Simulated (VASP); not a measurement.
A run of VASP 6.6.1 is set up as follows.

The input INCAR:

```
SYSTEM = Li3Nd
ALGO = Normal ; EDIFF = 1E-7
ENCUT = 520 ; GGA = PE
ISIF = 2 ; ISMEAR = -1
ISPIN = 2 ; LASPH = .TRUE.
LCHARG = .TRUE. ; LELF = .TRUE.
LMAXMIX = 6 ; LORBIT = 11
LREAL = .FALSE. ; LVHAR = .TRUE.
LWAVE = .FALSE. ; MAGMOM = 3 0 0 0
NBANDS = 24 ; NELM = 120
PREC = Accurate ; SIGMA = 0.05
```

Contents of KPOINTS:

```
k-points
0
G
  6 6 6
  0 0 0
```

Contents of POSCAR:

```
Li3Nd
1.0
    0.0000000000      3.6669570000      3.6669570000
    3.6669570000      0.0000000000      3.6669570000
    3.6669570000      3.6669570000      0.0000000000
Nd Li
1 3
Direct
    0.0070280000     -0.0006380000     -0.0118960000
    0.4847390000      0.5010240000      0.5051070000
    0.7530970000      0.7465750000      0.7609640000
    0.2569700000      0.2403510000      0.2485190000
```

Potentials or basis: VASP PAW PBE potentials, release 64 (Nd, Li_sv).

Run with:

```bash
$ cat potpaw_PBE.64/Nd/POTCAR potpaw_PBE.64/Li_sv/POTCAR > POTCAR
$ mpirun -np 1 vasp_std > vasp.out
```

(1) Predict the largest force.

(2) What does it give for the band gap on the k mesh?

(3) Predict the site moments.

Results:

(1) 0.215 eV/Å.

(2) none (metal or under the smearing width).

(3) Nd +3.41; Li +0.01, +0.02 μB.

Caveat: the magnetic or orbital state may not be the lowest; spin-orbit coupling is left out, which moves the levels of the heavy elements; without U or exact exchange the f levels are misplaced, which can close gaps and shift moments and volumes.

Timing: the PBE single point behind this (4 atoms in its input) took 28 min (wall time) on one MPI rank of Intel Xeon Platinum 8375C (Ice Lake). The host was shared with other jobs.
